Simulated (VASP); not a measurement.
**Tc3Ge: single point with PBEsol**

Crystal: Tc3Ge.

```
Tc Ge
1.0
     0.00000    3.05695    3.05695
     3.05695    0.00000    3.05695
     3.05695    3.05695    0.00000
Tc Ge
3 1
Direct
  0.25000 0.25000 0.25000
  0.75000 0.75000 0.75000
  0.50000 0.50000 0.50000
  0.00000 0.00000 0.00000
```

The cell comes from a database or a generator and needn't be the stable form of this composition.

```
Program                : VASP 6.6.1
Task                   : single point
Functional             : PBEsol
Potentials or basis    : VASP PAW PBE potentials, release 64 (Tc_pv, Ge_d)
Cutoff                 : 520 eV
k mesh                 : 7 × 7 × 7
Occupations            : gaussian, width 0.3 eV
Spin                   : no spin polarisation
Dipole correction      : no
Further INCAR settings : ALGO = Normal; EDIFF = 1e-06; NBANDS = 34
```

```
Pressure               : -5.7 GPa
Band gap on the k mesh : none (metal or under the smearing width)
```

Levels at points of the mesh, in eV from the Fermi level:
| k point | band 22 | band 23 | band 24 | band 25 | band 26 | band 27 | band 28 | band 29 | band 30 | band 31 |
| --- | --- | --- | --- | --- | --- | --- | --- | --- | --- | --- |
| (0.00, 0.00, 0.00) | -2.81 | -2.81 | 0.77 | 0.77 | 0.77 | 0.92 | 0.94 | 0.94 | 1.70 | 1.70 |

It took 17 s on 1 thread of Intel(R) Xeon(R) 6975P-C (Granite Rapids) (shared host), peak memory 0.18 GiB.

Caveat: the PAW data sets were made with another functional, which shifts forces and pressure a little.
